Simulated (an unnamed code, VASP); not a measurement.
**Si2Ni in two plane-wave programs**

Wanted: the spread between two codes on one cell, functional and k mesh. The cell is taken from a series of runs on this material, whose earlier steps may have relaxed, scaled, displaced or heated it; both programs get it as it stands.

Program: the unnamed code. Level of theory: plane waves, with VASP 6.6.1 beside it; PBEsol. Results are calculated unless marked as measured.

## (1) Set-up

Symmetry: R-3m, No. 166, trigonal system. Conventional cell: a = 3.925 Å, b = 3.925 Å, c = 9.145 Å, α = 90.00°, β = 90.00°, γ = 120.00°. Nearest to Si lie 4 Ni at 2.32 to 2.38 Å. Ni has 8 Si at 2.32 to 2.38 Å nearest. Farther neighbours are not listed.

## (2) VASP: zone-centre phonons, PBEsol

Second derivatives magnify differences that forces hide, and they need a tight electronic threshold.

Lines of VASP's logs that name or quote its potential files are left out.

Contents of INCAR:

```
SYSTEM = Si2Ni
PREC = Accurate
ENCUT = 600
EDIFF = 1E-08
NELM = 120
ISMEAR = 1
SIGMA = 0.2
LREAL = .FALSE.
ALGO = Normal
GGA = PS
NBANDS = 15
LASPH = .TRUE.
LORBIT = 11
LWAVE = .FALSE.
LCHARG = .FALSE.
ISIF = 2
IBRION = 8
GGA_COMPAT = .FALSE.
KPAR = 2
```

Contents of POSCAR:

```
Si2Ni
1.0
   -0.0905416868      2.6850958218      2.6850958218
    2.6850958218     -0.0905416868      2.6850958218
    2.6850958218      2.6850958218     -0.0905416868
Si Ni
2 1
Direct
    0.2538605638      0.2538605638      0.2538605638
    0.7461394362      0.7461394362      0.7461394362
    0.0000000000      0.0000000000      0.0000000000
```

Contents of KPOINTS:

```
Automatic mesh
0
Gamma
16 16 16
0 0 0
```

Potentials, in the order of the species: Si and Ni (PBE family, release 64).

On the command line:

```console
$ mpirun -np 2 vasp_std
```

Numbers of over 12 decimals in the logs are rounded to 6 here.

The log of the run:

```text
[banner, memory and clock lines left out]
running    2 mpi-ranks, on    1 nodes
 distrk:  each k-point on    1 cores,    2 groups
 distr:  one band on    1 cores,    1 groups

 POSCAR found type information on POSCAR SiNi
 POSCAR found :  2 types and       3 ions
|                                                                             |
|               ----> ADVICE to this user running VASP <----                  |
|                                                                             |
|     You enforced a specific xc type in the INCAR file but a different       |
|     [... a line on the potential file left out ...]
|     I HOPE YOU KNOW WHAT YOU ARE DOING!                                     |
|                                                                             |

 LDA part: xc-table for (Slater+PW92), standard interpolation
 POSCAR, INCAR and KPOINTS ok, starting setup
 FFT: planning ... GRIDC
 FFT: planning ... GRID_SOFT
 FFT: planning ... GRID
 WAVECAR not read
 entering main loop
       N       E                     dE             d eps       ncg     rms          rms(c)
DAV:   1     0.704151144645E+02    0.70415E+02   -0.85873E+03 12534   0.137E+03
DAV:   2    -0.170769044555E+02   -0.87492E+02   -0.80772E+02 13343   0.239E+02
DAV:   3    -0.210998084512E+02   -0.40229E+01   -0.39197E+01 16163   0.555E+01
DAV:   4    -0.211699122607E+02   -0.70104E-01   -0.70012E-01 14915   0.679E+00
DAV:   5    -0.211717131954E+02   -0.18009E-02   -0.18005E-02 16441   0.117E+00    0.170E+01
DAV:   6    -0.266961753995E+02   -0.55245E+01   -0.49523E+01 13279   0.169E+02    0.268E+01
DAV:   7    -0.191252811118E+02    0.75709E+01   -0.14776E+01 15597   0.104E+02    0.436E+00
DAV:   8    -0.189653343639E+02    0.15995E+00   -0.21720E+00 17870   0.244E+01    0.257E+00
DAV:   9    -0.189245897913E+02    0.40745E-01   -0.28944E-01 15761   0.912E+00    0.697E-01
DAV:  10    -0.189219094965E+02    0.26803E-02   -0.95250E-03 18167   0.193E+00    0.329E-01
DAV:  11    -0.189216201790E+02    0.28932E-03   -0.11389E-03 18951   0.393E-01    0.527E-02
DAV:  12    -0.189216357631E+02   -0.15584E-04   -0.53676E-05 14813   0.567E-02    0.288E-02
DAV:  13    -0.189216314374E+02    0.43257E-05   -0.14465E-05 16616   0.893E-02    0.481E-03
DAV:  14    -0.189216315626E+02   -0.12523E-06   -0.15798E-06 14722   0.904E-03    0.204E-03
DAV:  15    -0.189216315525E+02    0.10145E-07   -0.20161E-07 16436   0.813E-03    0.665E-04
DAV:  16    -0.189216315565E+02   -0.40520E-08   -0.31114E-08 14090   0.359E-03
   1 F= -.18921632E+02 E0= -.18921651E+02  d E =0.591570E-04
 Linear response reoptimize wavefunctions to high precision
DAV:   1    -0.189216315667E+02   -0.10209E-07   -0.31530E-09 11644   0.779E-04
DAV:   2    -0.189216315668E+02   -0.32742E-10   -0.25916E-10  7627   0.139E-04
 Linear response DOF=           2
 Linear response progress:
  Degree of freedom:   1/  2
       N       E                     dE             d eps       ncg     rms          rms(c)
RMM:   1    -0.199665459566E-01   -0.19967E-01    0.28501E-02 83201   0.118E+00
RMM:   2    -0.174424137979E-01    0.25241E-02   -0.11397E-03 48795   0.510E-01    0.870E-02
RMM:   3    -0.175871358352E-01   -0.14472E-03   -0.41804E-04 55087   0.145E-01    0.487E-02
RMM:   4    -0.177101094603E-01   -0.12297E-03   -0.75434E-05 45735   0.937E-02    0.365E-02
RMM:   5    -0.177129308498E-01   -0.28214E-05   -0.19585E-05 45897   0.645E-02    0.645E-03
RMM:   6    -0.177036043845E-01    0.93265E-05   -0.27962E-06 57583   0.129E-02    0.347E-03
RMM:   7    -0.176884794647E-01    0.15125E-04   -0.81961E-07 56295   0.603E-03    0.922E-04
RMM:   8    -0.176943184070E-01   -0.58389E-05   -0.82576E-09 53507   0.237E-03    0.328E-04
RMM:   9    -0.176943799108E-01   -0.61504E-07   -0.23653E-08 59789   0.680E-04    0.884E-05
RMM:  10    -0.176940561095E-01    0.32380E-06    0.26045E-09 57938   0.223E-04    0.248E-05
RMM:  11    -0.176941246435E-01   -0.68534E-07   -0.40138E-10 59238   0.797E-05    0.899E-06
RMM:  12    -0.176941158426E-01    0.88009E-08    0.15916E-10 60143   0.287E-05    0.427E-06
 first order change of Fermi-energy  -0.61201E-01
 force on displaced ion       1 direction 1 :  -7.070  -0.684  -0.684
 Linear response progress:
  Degree of freedom:   2/  2
       N       E                     dE             d eps       ncg     rms          rms(c)
RMM:   1    -0.191862218535E+00   -0.19186E+00   -0.11314E-01 52306   0.254E+00
RMM:   2    -0.187820364595E+00    0.40419E-02   -0.24141E-03 46890   0.606E-01    0.196E-01
RMM:   3    -0.187672169185E+00    0.14820E-03   -0.31273E-04 52282   0.132E-01    0.116E-01
RMM:   4    -0.188248169973E+00   -0.57600E-03   -0.34969E-04 54895   0.130E-01    0.754E-03
RMM:   5    -0.188211043636E+00    0.37126E-04   -0.60951E-06 56644   0.243E-02    0.438E-03
RMM:   6    -0.188202453312E+00    0.85903E-05   -0.58836E-07 51291   0.838E-03    0.351E-03
RMM:   7    -0.188194691979E+00    0.77613E-05   -0.22407E-07 49176   0.607E-03    0.656E-04
RMM:   8    -0.188187682804E+00    0.70092E-05   -0.56465E-08 58334   0.170E-03    0.282E-04
RMM:   9    -0.188185607845E+00    0.20750E-05   -0.79088E-09 56534   0.483E-04    0.918E-05
RMM:  10    -0.188184888128E+00    0.71972E-06   -0.58569E-09 55967   0.167E-04    0.247E-05
RMM:  11    -0.188184706437E+00    0.18169E-06   -0.60254E-09 59571   0.700E-05    0.776E-06
RMM:  12    -0.188184665423E+00    0.41014E-07   -0.47198E-09 59496   0.358E-05    0.350E-06
RMM:  13    -0.188184655357E+00    0.10066E-07   -0.64740E-09 59829   0.232E-05    0.105E-06
RMM:  14    -0.188184651581E+00    0.37763E-08   -0.63104E-09 57656   0.188E-05    0.239E-07
 first order change of Fermi-energy   0.25163E-03
 force on displaced ion       3 direction 1 :  -8.718  -1.018  -1.018
 Linear response finished
```

OUTCAR, selected parts (step 2):

```text
ion  position               nearest neighbor table
   1  0.254  0.254  0.254-   3 2.32   3 2.38   3 2.38   3 2.38   2 2.69   2 2.69   2 2.69   2 2.77
                             2 2.77   2 2.77
   2  0.746  0.746  0.746-   3 2.32   3 2.38   3 2.38   3 2.38   1 2.69   1 2.69   1 2.69   1 2.77
                             1 2.77   1 2.77
   3  0.000  0.000  0.000-   1 2.32   2 2.32   2 2.38   2 2.38   2 2.38   1 2.38   1 2.38   1 2.38

  LATTYP: Found a trigonal (rhomboedric) cell.
 ALAT       =     3.7983781989
 COS(alpha) =     0.4660149648

 Subroutine GETGRP returns: Found 12 space group operations
 (whereof 12 operations were pure point group operations)

The static configuration has the point symmetry D_3d.

 Found    417 irreducible k-points:

   k-points           NKPTS =    417   k-points in BZ     NKDIM =    417   number of bands    NBANDS=     15

   dimension x,y,z NGX =    30 NGY =   30 NGZ =   30
   dimension x,y,z NGXF=    60 NGYF=   60 NGZF=   60

   ENCUT  =  600.0 eV  44.10 Ry    6.64 a.u.   7.59  7.59  7.59*2*pi/ulx,y,z

   NELECT =      18.0000    total number of electrons

 k-points in reciprocal lattice and weights: Automatic mesh
   0.00000000  0.00000000  0.00000000       0.000
   0.06250000  0.00000000 -0.00000000       0.001
   0.12500000  0.00000000 -0.00000000       0.001
   0.18750000 -0.00000000 -0.00000000       0.001
   0.25000000  0.00000000 -0.00000000       0.001
   0.31250000  0.00000000 -0.00000000       0.001
   0.37500000 -0.00000000 -0.00000000       0.001
   0.43750000 -0.00000000 -0.00000000       0.001
   0.50000000  0.00000000 -0.00000000       0.001
[...]
-0.43750000  0.50000000  0.43750000       0.001
   0.50000000  0.50000000  0.50000000       0.000

 average (electrostatic) potential at core
       1 -80.0581       2 -80.0581       3 -82.4324

  Total       -1.3501623     -1.3501623     -1.3501623      0.6925499      0.6925499      0.6925499
  in kB      -53.1821572    -53.1821572    -53.1821572     27.2791640     27.2791640     27.2791640
  external PRESSURE =     -53.1821572 kB  Pullay stress =       0.0000000 kB

  energy-cutoff  :      600.00
  volume of cell :       40.68
      direct lattice vectors                 reciprocal lattice vectors
    -0.090541687  2.685095822  2.685095822    -0.177049563  0.183228030  0.183228030
     2.685095822 -0.090541687  2.685095822     0.183228030 -0.177049563  0.183228030
     2.685095822  2.685095822 -0.090541687     0.183228030  0.183228030 -0.177049563

 POSITION                                       TOTAL-FORCE (eV/Angst)
 -----------------------------------------------------------------------------------
      1.34029      1.34029      1.34029         0.002413      0.002413      0.002413
      3.93936      3.93936      3.93936        -0.002413     -0.002413     -0.002413
      0.00000      0.00000      0.00000        -0.000000      0.000000      0.000000
 -----------------------------------------------------------------------------------
    total drift:                                0.000000      0.000000      0.000000

 Eigenvectors and eigenvalues of the dynamical matrix
 ----------------------------------------------------

   1 f  =   10.006171 THz    62.870628 2PiTHz  333.769943 cm-1    41.382180 meV
             X         Y         Z           dx          dy          dz
      1.340295  1.340295  1.340295     0.408248    0.408248    0.408248
      3.939355  3.939355  3.939355    -0.408248   -0.408248   -0.408248
      0.000000  0.000000  0.000000    -0.000000   -0.000000   -0.000000

   2 f  =    9.566312 THz    60.106913 2PiTHz  319.097832 cm-1    39.563071 meV
             X         Y         Z           dx          dy          dz
      1.340295  1.340295  1.340295    -0.291736   -0.291736   -0.291736
      3.939355  3.939355  3.939355    -0.291736   -0.291736   -0.291736
      0.000000  0.000000  0.000000     0.403874    0.403874    0.403874

   3 f  =    8.814848 THz    55.385325 2PiTHz  294.031687 cm-1    36.455267 meV
             X         Y         Z           dx          dy          dz
      1.340295  1.340295  1.340295     0.001655   -0.500826    0.499170
      3.939355  3.939355  3.939355    -0.001655    0.500826   -0.499170
      0.000000  0.000000  0.000000    -0.000000    0.000000    0.000000

   4 f  =    8.814848 THz    55.385325 2PiTHz  294.031687 cm-1    36.455267 meV
             X         Y         Z           dx          dy          dz
      1.340295  1.340295  1.340295     0.577348   -0.287241   -0.290107
      3.939355  3.939355  3.939355    -0.577348    0.287241    0.290107
      0.000000  0.000000  0.000000    -0.000000   -0.000000   -0.000000

   5 f  =    8.093418 THz    50.852445 2PiTHz  269.967367 cm-1    33.471672 meV
             X         Y         Z           dx          dy          dz
      1.340295  1.340295  1.340295    -0.340239    0.372092   -0.031853
      3.939355  3.939355  3.939355    -0.340239    0.372092   -0.031853
      0.000000  0.000000  0.000000     0.471209   -0.515323    0.044114

   6 f  =    8.093418 THz    50.852445 2PiTHz  269.967367 cm-1    33.471672 meV
             X         Y         Z           dx          dy          dz
      1.340295  1.340295  1.340295    -0.233218   -0.178047    0.411264
      3.939355  3.939355  3.939355    -0.233218   -0.178047    0.411264
      0.000000  0.000000  0.000000     0.322991    0.246583   -0.569574

   7 f/i=    0.002988 THz     0.018772 2PiTHz    0.099660 cm-1     0.012356 meV
             X         Y         Z           dx          dy          dz
      1.340295  1.340295  1.340295     0.285582    0.285582    0.285582
      3.939355  3.939355  3.939355     0.285582    0.285582    0.285582
      0.000000  0.000000  0.000000     0.412576    0.412576    0.412576

   8 f/i=    0.004137 THz     0.025995 2PiTHz    0.138002 cm-1     0.017110 meV
             X         Y         Z           dx          dy          dz
      1.340295  1.340295  1.340295     0.318494   -0.374436    0.055942
      3.939355  3.939355  3.939355     0.318494   -0.374436    0.055942
      0.000000  0.000000  0.000000     0.459941   -0.540728    0.080787

   9 f/i=    0.004137 THz     0.025995 2PiTHz    0.138002 cm-1     0.017110 meV
             X         Y         Z           dx          dy          dz
      1.340295  1.340295  1.340295     0.248479    0.151584   -0.400064
      3.939355  3.939355  3.939355     0.248479    0.151584   -0.400064
      0.000000  0.000000  0.000000     0.358832    0.218905   -0.577736

 ELASTIC MODULI CONTR FROM IONIC RELAXATION (kBar)
 Direction    XX          YY          ZZ          XY          YZ          ZX
 --------------------------------------------------------------------------------
 XX          -2.6369     -2.2210     -2.2210    -20.0731     -8.7675    -19.9530
 YY          -2.2210     -2.6369     -2.2210    -19.9530    -20.0731     -8.7675
 ZZ          -2.2210     -2.2210     -2.6369     -8.7675    -19.9530    -20.0731
 XY         -20.0731    -19.9530     -8.7675   -314.8482    -10.7374    -10.7374
 YZ          -8.7675    -20.0731    -19.9530    -10.7374   -314.8482    -10.7374
 ZX         -19.9530     -8.7675    -20.0731    -10.7374    -10.7374   -314.8482
 --------------------------------------------------------------------------------
```

This run has no spin polarisation, so a moment on Ni, if there is one, isn't seen. Energies printed during the response cycles are not total energies of the cell.

[end of part 1 of 2]

[Lines on the potential files, build, host, timing and source positions are cut from VASP's logs without a mark.]

[Logs are printed without paths, hosts, clocks, repeated set-up lines and the standing remarks that a program may print on its own settings, such as how far it seeks lower states.]

[Hosts, paths, dates, database ids (printed as entryN), source tags and the programs' standing remarks are cut or masked in the printed files.]

[VASP runs that did not converge can be left out without a line of their own.]
